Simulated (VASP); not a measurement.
# K4La4Pd4SO11 (a cell with a defect) in VASP: electric field gradients with PBEsol

Aim: the electric field gradients of K4La4Pd4SO11 (a cell with a defect) with PBEsol.

All numbers are computed with VASP 6.6.1; they aren't measurements. Logs are shortened: lines on timing, memory, paths and dates and some standing lists are left out, and cuts for length are marked.

## Step 1: The structure

The cell holds a defect, 24 atoms: a = 7.905 Å, b = 6.948 Å, c = 7.438 Å, α = 104.90°, β = 90.00°, γ = 106.52°.

The cell was built by a generator and needn't be a form met in nature.

## Step 2: Electric field gradients, PBEsol, collinear spin, twin_end start

Contents of INCAR:

```
PREC = Accurate
ENCUT = 520
EDIFF = 1E-8
ISMEAR = -1
SIGMA = 0.01
LREAL = Auto
LASPH = True
NELM = 150
ALGO = Normal
ISIF = 2
LWAVE = False
LCHARG = False
ISPIN = 2
MAGMOM = 0 0 0 0 0 0 0 0 0.23 0.05 0.29 0.06 0 0.02 0.02 0.06 0.06 0 0.03 0.02 0.06 0.01 0.04 0.01
LORBIT = 11
NUPDOWN = 1.0
LMAXMIX = 6
GGA = PS
LEFG = True
NELECT = 193.0
NBANDS = 118
KPAR = 2
NCORE = 2
```

Contents of KPOINTS:

```
Automatic mesh
0
Gamma
  2 2 2
  0.5 0.5 0.5
```

Contents of POSCAR:

```
K4La4Pd4SO11
1.0
    0.0000000000     -7.9052442411      0.0000000000
   -6.6615195358      1.9763110603      0.0013736510
    1.9934047574      0.0000000000     -7.1661724148
K La Pd O S
4 4 4 11 1
Direct
    0.3047593688      0.2372188057      0.5621597094
    0.1474838982      0.7161134567      0.4210842341
    0.8183174793      0.2854003861      0.5670824860
    0.7170982474      0.7256357052      0.4290618424
    0.1679352570      0.7022897209      0.9329701179
    0.3306745029      0.3111042277      0.1016720156
    0.6845375860      0.7018452208      0.9311256608
    0.8219610275      0.2941918999      0.0851077799
    0.4987261500      0.9918784316      0.2082011128
    0.0057491750      0.0162959719      0.7816670074
    0.9989540305      0.9958944666      0.2096500371
    0.5043620072      0.0207108959      0.7725683666
    0.0784320374      0.3350473720      0.8682888751
    0.4180739846      0.6669811813      0.1162764107
    0.2567768930      0.0230486133      0.8270156587
    0.2478802585      0.9868760685      0.2227133677
    0.0749116610      0.3168475191      0.2832177095
    0.5880748993      0.3420546836      0.8787639735
    0.9164407516      0.6623777105      0.1293316183
    0.7531863256      0.0087190681      0.8055108867
    0.7461027642      0.9852650566      0.2212090500
    0.9292412447      0.6982084026      0.7171197562
    0.5825685129      0.3133113880      0.2879966325
    0.4159392479      0.6696900688      0.6479695377
```

Potentials or basis: VASP PAW PBE potentials, release 64 (K_sv, La, Pd, O, S).

Command:

```sh
$ cat potpaw_PBE.64/K_sv/POTCAR potpaw_PBE.64/La/POTCAR potpaw_PBE.64/Pd/POTCAR potpaw_PBE.64/O/POTCAR potpaw_PBE.64/S/POTCAR > POTCAR
$ mpirun -np 4 vasp_std > vasp.out
```

OUTCAR:

```text
PREC = Accurate
   ENCUT = 520
   EDIFF = 1E-8
   ISMEAR = -1
   LREAL = Auto
   LASPH = True
   NELM = 150
   ISIF = 2
   ISPIN = 2
   LORBIT = 11
   NUPDOWN = 1.0
   GGA = PS
   NELECT = 193.0

 ion  position               nearest neighbor table
   1  0.305  0.237  0.562-  16 2.63  15 2.73  24 2.78  12 3.12  10 3.14  11 3.31   2 3.35   9 3.37
                             6 3.59
   2  0.147  0.716  0.421-  17 2.59  16 2.63  19 2.72  22 2.80  24 2.85  11 3.24   1 3.35  10 3.35
                             4 3.42   9 3.52  12 3.61   5 3.61   8 3.66   3 3.76
   3  0.818  0.285  0.567-  22 2.68  21 2.80  23 2.87  20 2.88  12 3.28  10 3.37   9 3.46  11 3.47
                             8 3.60   4 3.61   4 3.75   2 3.76
   4  0.717  0.726  0.429-  21 2.63  23 2.68  19 2.75  22 2.80  24 2.88  11 3.22  10 3.29   2 3.42
                             9 3.53  12 3.58   3 3.61   7 3.67   8 3.70   3 3.75
   5  0.168  0.702  0.933-  13 2.36  16 2.46  19 2.46  22 2.47  15 2.47  14 2.51  24 2.90  11 3.09
                             9 3.16  10 3.24  12 3.38   2 3.61
   6  0.331  0.311  0.102-  14 2.34  15 2.40  23 2.42  17 2.44  16 2.55  18 2.62  13 2.71   9 3.15
                            11 3.16  10 3.31  12 3.31   1 3.59
   7  0.685  0.702  0.931-  18 2.32  21 2.46  20 2.47  19 2.47  14 2.50  22 2.51  24 2.91  11 3.10
                             9 3.16  10 3.25  12 3.39   4 3.67
   8  0.822  0.294  0.085-  19 2.39  20 2.41  17 2.43  23 2.43  21 2.53  18 2.55  13 2.59   9 3.12
                            11 3.12  10 3.21  12 3.21   3 3.60   2 3.66   4 3.70
   9  0.499  0.992  0.208-  21 1.97  16 1.98  23 2.06  14 2.09   8 3.12   6 3.15   5 3.16   7 3.16
[... 5 lines left out ...]
  12  0.504  0.021  0.773-  15 2.00  20 2.01  18 2.07  24 2.27   1 3.12   8 3.21   3 3.28   9 3.30
                             6 3.31   5 3.38   7 3.39   4 3.58   2 3.61
  13  0.078  0.335  0.868-  10 2.05   5 2.36   8 2.59   6 2.71
  14  0.418  0.667  0.116-   9 2.09   6 2.34   7 2.50   5 2.51
  15  0.257  0.023  0.827-  10 2.00  12 2.00   6 2.40   5 2.47   1 2.73
  16  0.248  0.987  0.223-   9 1.98  11 1.99   5 2.46   6 2.55   1 2.63   2 2.63
  17  0.075  0.317  0.283-  11 2.06   8 2.43   6 2.44   2 2.59
  18  0.588  0.342  0.879-  12 2.07   7 2.32   8 2.55   6 2.62
  19  0.916  0.662  0.129-  11 2.14   8 2.39   5 2.46   7 2.47   2 2.72   4 2.75
  20  0.753  0.009  0.806-  10 1.99  12 2.01   8 2.41   7 2.47   3 2.88
  21  0.746  0.985  0.221-   9 1.97  11 1.98   7 2.46   8 2.53   4 2.63   3 2.80
  22  0.929  0.698  0.717-  10 2.04   5 2.47   7 2.51   3 2.68   4 2.80   2 2.80
  23  0.583  0.313  0.288-   9 2.06   6 2.42   8 2.43   4 2.68   3 2.87
  24  0.416  0.670  0.648-  12 2.27   1 2.78   2 2.85   4 2.88   5 2.90   7 2.91

  LATTYP: Found a triclinic cell.
 ALAT       =     8.9178524923
 B/A-ratio  =     1.4247438423
 C/A-ratio  =     1.9683563513
 COS(alpha) =     0.0068652191
 COS(beta)  =     0.5468814877
 COS(gamma) =     0.8191630687

  Lattice vectors:

 A1 = (  -6.6615195358,  -5.9289331808,   0.0013736510)
 A2 = (  -8.6549242932,  -5.9289331808,   7.1675460658)
 A3 = (  -9.3362295568,  -3.9526221205, -14.3295975276)

Analysis of symmetry for initial positions (statically):
=====================================================================
 Subroutine PRICEL returns:
 Original cell was already a primitive cell.

 Routine SETGRP: Setting up the symmetry group for a
 triclinic supercell.

 Subroutine GETGRP returns: Found  1 space group operations
 (whereof  1 operations were pure point group operations)
 out of a pool of  2 trial point group operations.

The static configuration has the point symmetry C_1 .

Analysis of symmetry for dynamics (positions and initial velocities):
=====================================================================
 Subroutine PRICEL returns:
 Original cell was already a primitive cell.

 Routine SETGRP: Setting up the symmetry group for a
 triclinic supercell.

 Subroutine GETGRP returns: Found  1 space group operations
 (whereof  1 operations were pure point group operations)
 out of a pool of  2 trial point group operations.

The dynamic configuration has the point symmetry C_1 .

Analysis of structural, dynamic, and magnetic symmetry:
[... 184 lines left out ...]

 val. band max:        6.3558348341   @ k =  -0.2500   0.2500   0.2500
 cond. band min:       6.3979257177   @ k =   0.2500   0.2500   0.2500
 fundamental gap:      0.0420908836
 Fermi energy:         6.3779183287

 spin component 1

 k-point     1 :       0.2500    0.2500    0.2500
  band No.  band energies     occupation
      1     -25.3543      1.00000
      2     -25.3077      1.00000
      3     -25.2543      1.00000
      4     -25.2094      1.00000
      5     -23.9298      1.00000
      6     -23.8048      1.00000
[... 433 lines left out ...]
    107       9.5047      0.00000
    108       9.5537      0.00000
 Fermi energy:         5.6988572922

 spin component 2

 k-point     1 :       0.2500    0.2500    0.2500
  band No.  band energies     occupation
      1     -25.3513      1.00000
      2     -25.3051      1.00000
      3     -25.2521      1.00000
      4     -25.2065      1.00000
      5     -23.9298      1.00000
      6     -23.8046      1.00000
[... 433 lines left out ...]
    107       9.5125      0.00000
    108       9.5633      0.00000
 [bands above 108 left out]

------------------------ aborting loop because EDIFF is reached ----------------------------------------

  FORCE on cell =-STRESS in cart. coord.  units (eV):
  Direction    XX          YY          ZZ          XY          YZ          ZX
  --------------------------------------------------------------------------------------
  -------------------------------------------------------------------------------------
  Total       17.3198392     26.9838158     14.8451717      0.2050278      0.2570116      0.5898136
  in kB       73.5365919    114.5679142     63.0296460      0.8705071      1.0912200      2.5042312
  external PRESSURE =      83.7113840 kB  Pullay stress =       0.0000000 kB

 VOLUME and BASIS-vectors are now :
 -----------------------------------------------------------------------------
  energy-cutoff  :      520.00
  volume of cell :      377.36
      direct lattice vectors                 reciprocal lattice vectors
     0.000000000 -7.905244241  0.000000000    -0.037531128 -0.126498305 -0.010439984
    -6.661519536  1.976311060  0.001373651    -0.150124511  0.000000000 -0.041759938
     1.993404757  0.000000000 -7.166172415    -0.000028777  0.000000000 -0.139552512

 POSITION                                       TOTAL-FORCE (eV/Angst)
 -----------------------------------------------------------------------------------
     -0.45963     -1.94038     -4.02821         0.002360     -0.033184      0.016546
     -3.93101      0.24937     -3.01658        -0.018193      0.046515     -0.044285
     -0.77078     -5.90496     -4.06342         0.004341     -0.034142     -0.005517
     -3.97854     -4.23475     -3.07373         0.000230      0.038105      0.011537
     -2.81853      0.06037     -6.68486         0.009760      0.012712      0.042741
     -1.86975     -1.99922     -0.72817         0.035742      0.012044     -0.004792
[... 16 lines left out ...]
     -1.51304     -3.98615     -2.06340        -0.062112     -0.002199      0.008743
     -3.16949     -1.96459     -4.64254         0.016643     -0.019480     -0.024018
 -----------------------------------------------------------------------------------
    total drift:                               -0.020369      0.005062     -0.006761

  FREE ENERGIE OF THE ION-ELECTRON SYSTEM (eV)
  ---------------------------------------------------
  free  energy   TOTEN  =      -152.1992121516 eV

  energy  without entropy=     -152.1969889036  energy(sigma->0) =     -152.19810053

 Electric field gradients (V/A^2)
---------------------------------------------------------------------
 ion       V_xx      V_yy      V_zz      V_xy      V_xz      V_yz
---------------------------------------------------------------------
   1       3.609    14.802   -18.410     1.374    -2.317     2.278
   2      -1.724     7.822    -6.098     7.283    18.958   -12.545
   3       4.689     7.478   -12.167    -0.898    -4.112    -3.563
   4      -0.224     9.227    -9.004    -6.346    16.213    10.049
   5     -24.418    -2.006    26.424    11.178    -3.479   -23.812
   6     -49.671   -30.592    80.262    -5.407    -2.931    10.837
[... 16 lines left out ...]
  23      82.357   -50.318   -32.040     4.106    29.638     2.734
  24      94.677   -71.991   -22.686    -2.674    60.529    -0.059
---------------------------------------------------------------------

 Electric field gradients after diagonalization (V/A^2)
 (convention: |V_zz| > |V_xx| > |V_yy|)
----------------------------------------------------------------------
 ion       V_xx      V_yy      V_zz     asymmetry (V_yy - V_xx)/ V_zz
----------------------------------------------------------------------
   1      15.088     3.737   -18.824       0.603
   2      17.145    11.428   -28.573       0.200
   3       8.116     5.636   -13.752       0.180
   4      13.873    11.582   -25.454       0.090
   5     -29.914   -11.161    41.075       0.457
   6     -51.097   -30.306    81.402       0.255
[... 16 lines left out ...]
  23     -50.718   -39.015    89.733       0.130
  24     -72.064   -48.268   120.332       0.198
----------------------------------------------------------------------

           NMR quadrupolar parameters

 Cq : quadrupolar parameter    Cq=e*Q*V_zz/h
 eta: asymmetry parameters     (V_yy - V_xx)/ V_zz
 Q  : nuclear electric quadrupole moment in mb (millibarn)
----------------------------------------------------------------------
 ion       Cq(MHz)       eta       Q (mb)
----------------------------------------------------------------------
   1      -0.046       0.603       1.000
   2      -0.069       0.200       1.000
   3      -0.033       0.180       1.000
   4      -0.062       0.090       1.000
   5       0.099       0.457       1.000
   6       0.197       0.255       1.000
[... 16 lines left out ...]
  23       0.217       0.130       1.000
  24       0.291       0.198       1.000
----------------------------------------------------------------------

 total charge

# of ion       s       p       d       f       tot
--------------------------------------------------
    1        1.965   5.579   0.060   0.000   7.604
    2        1.967   5.584   0.063   0.000   7.613
    3        1.961   5.575   0.045   0.000   7.581
    4        1.966   5.583   0.059   0.000   7.607
    5        2.039   5.688   0.696   0.271   8.695
    6        2.035   5.685   0.681   0.269   8.670
[... 16 lines left out ...]
   23        1.559   3.394   0.000   0.000   4.953
   24        1.324   2.467   0.000   0.000   3.791
--------------------------------------------------
tot         36.470  87.526  37.173   1.089 162.257

 magnetization (x)

# of ion       s       p       d       f       tot
--------------------------------------------------
    1        0.000   0.000   0.000   0.000   0.000
    2        0.000   0.001   0.001   0.000   0.001
    3       -0.000  -0.000  -0.000   0.000  -0.000
    4        0.000   0.000   0.000   0.000   0.001
    5        0.000   0.000  -0.001   0.002   0.001
    6        0.000   0.001   0.000   0.004   0.005
[... 16 lines left out ...]
   23        0.002   0.032   0.000   0.000   0.034
   24        0.001   0.005   0.000   0.000   0.006
--------------------------------------------------
tot          0.050   0.260   0.629   0.010   0.948
```

It took 5.6 min on 4 MPI ranks of Intel Xeon Platinum 8488C (Sapphire Rapids), shared host; peak memory 0.46 GiB.

What came out:

```yaml
Free_energy: -152.1992 eV
Largest_force: 0.088 eV/Å
Net_moment: 1.00 μB per cell
Site_moments: K +0.00, -0.00; La +0.00, +0.01; Pd +0.24, +0.06, +0.30; O +0.00, +0.02, +0.05, +0.03, +0.01, +0.04; S +0.01 μB
Valence_electrons_inside_the_program's_atomic_spheres: K 7.60, 7.61, 7.58; La 8.70, 8.67, 8.71; Pd 9.65, 9.61, 9.64; O 4.95, 4.97, 4.99, 5.01, 4.96, 4.98; S 3.79
```

Forces in eV/Å, atoms in the order of the input:
```
K    0.002 -0.033  0.017
K   -0.018  0.047 -0.044
K    0.004 -0.034 -0.006
K    0.000  0.038  0.012
La   0.010  0.013  0.043
La   0.036  0.012 -0.005
La  -0.038  0.004 -0.006
La   0.052 -0.017  0.027
Pd   0.057 -0.027 -0.007
Pd   0.019 -0.039 -0.076
Pd   0.024 -0.040  0.018
Pd   0.025 -0.054  0.004
O   -0.029 -0.053 -0.001
O    0.017  0.047 -0.010
O   -0.014  0.067  0.042
O   -0.025  0.034  0.025
O   -0.025 -0.020 -0.004
O   -0.035 -0.039 -0.022
O    0.009  0.016  0.005
O   -0.020  0.046 -0.004
O   -0.037  0.018  0.033
O    0.031  0.036 -0.024
O   -0.062 -0.002  0.009
S    0.017 -0.019 -0.024
```

Electric field gradients, principal values (V/Å²):
```tsv
atom	Vxx	Vyy	Vzz
1 K	3.737	15.088	-18.824
2 K	11.428	17.145	-28.573
3 K	5.636	8.116	-13.752
4 K	11.582	13.873	-25.454
5 La	-11.161	-29.914	41.075
6 La	-30.306	-51.097	81.402
7 La	10.466	46.079	-56.546
8 La	-4.619	-44.288	48.906
9 Pd	16.842	40.982	-57.824
10 Pd	2.804	10.326	-13.130
11 Pd	14.895	60.444	-75.339
12 Pd	10.027	44.094	-54.121
13 O	-34.282	-43.281	77.563
14 O	-29.425	-33.484	62.909
15 O	-37.280	-96.244	133.524
16 O	-57.118	-77.287	134.405
17 O	-37.853	-51.486	89.339
18 O	-28.168	-35.155	63.323
19 O	-27.174	-34.758	61.932
20 O	-41.601	-95.613	137.215
21 O	-53.975	-79.478	133.453
22 O	-41.148	-58.391	99.539
23 O	-39.015	-50.718	89.733
24 S	-48.268	-72.064	120.332
```

Caveat: the k mesh is coarse (spacing up to 0.49 Å⁻¹), so the values aren't converged; the cell carries a net charge on a neutralising background, which shifts energy and pressure; the cell is charged against a uniform background, so pressure and absolute levels hang on convention; the PAW data sets were made with another functional, which shifts forces and pressure a little; the total moment is fixed, so each spin has its own Fermi level. Spin-orbit coupling is left out, which matters for the levels of La.
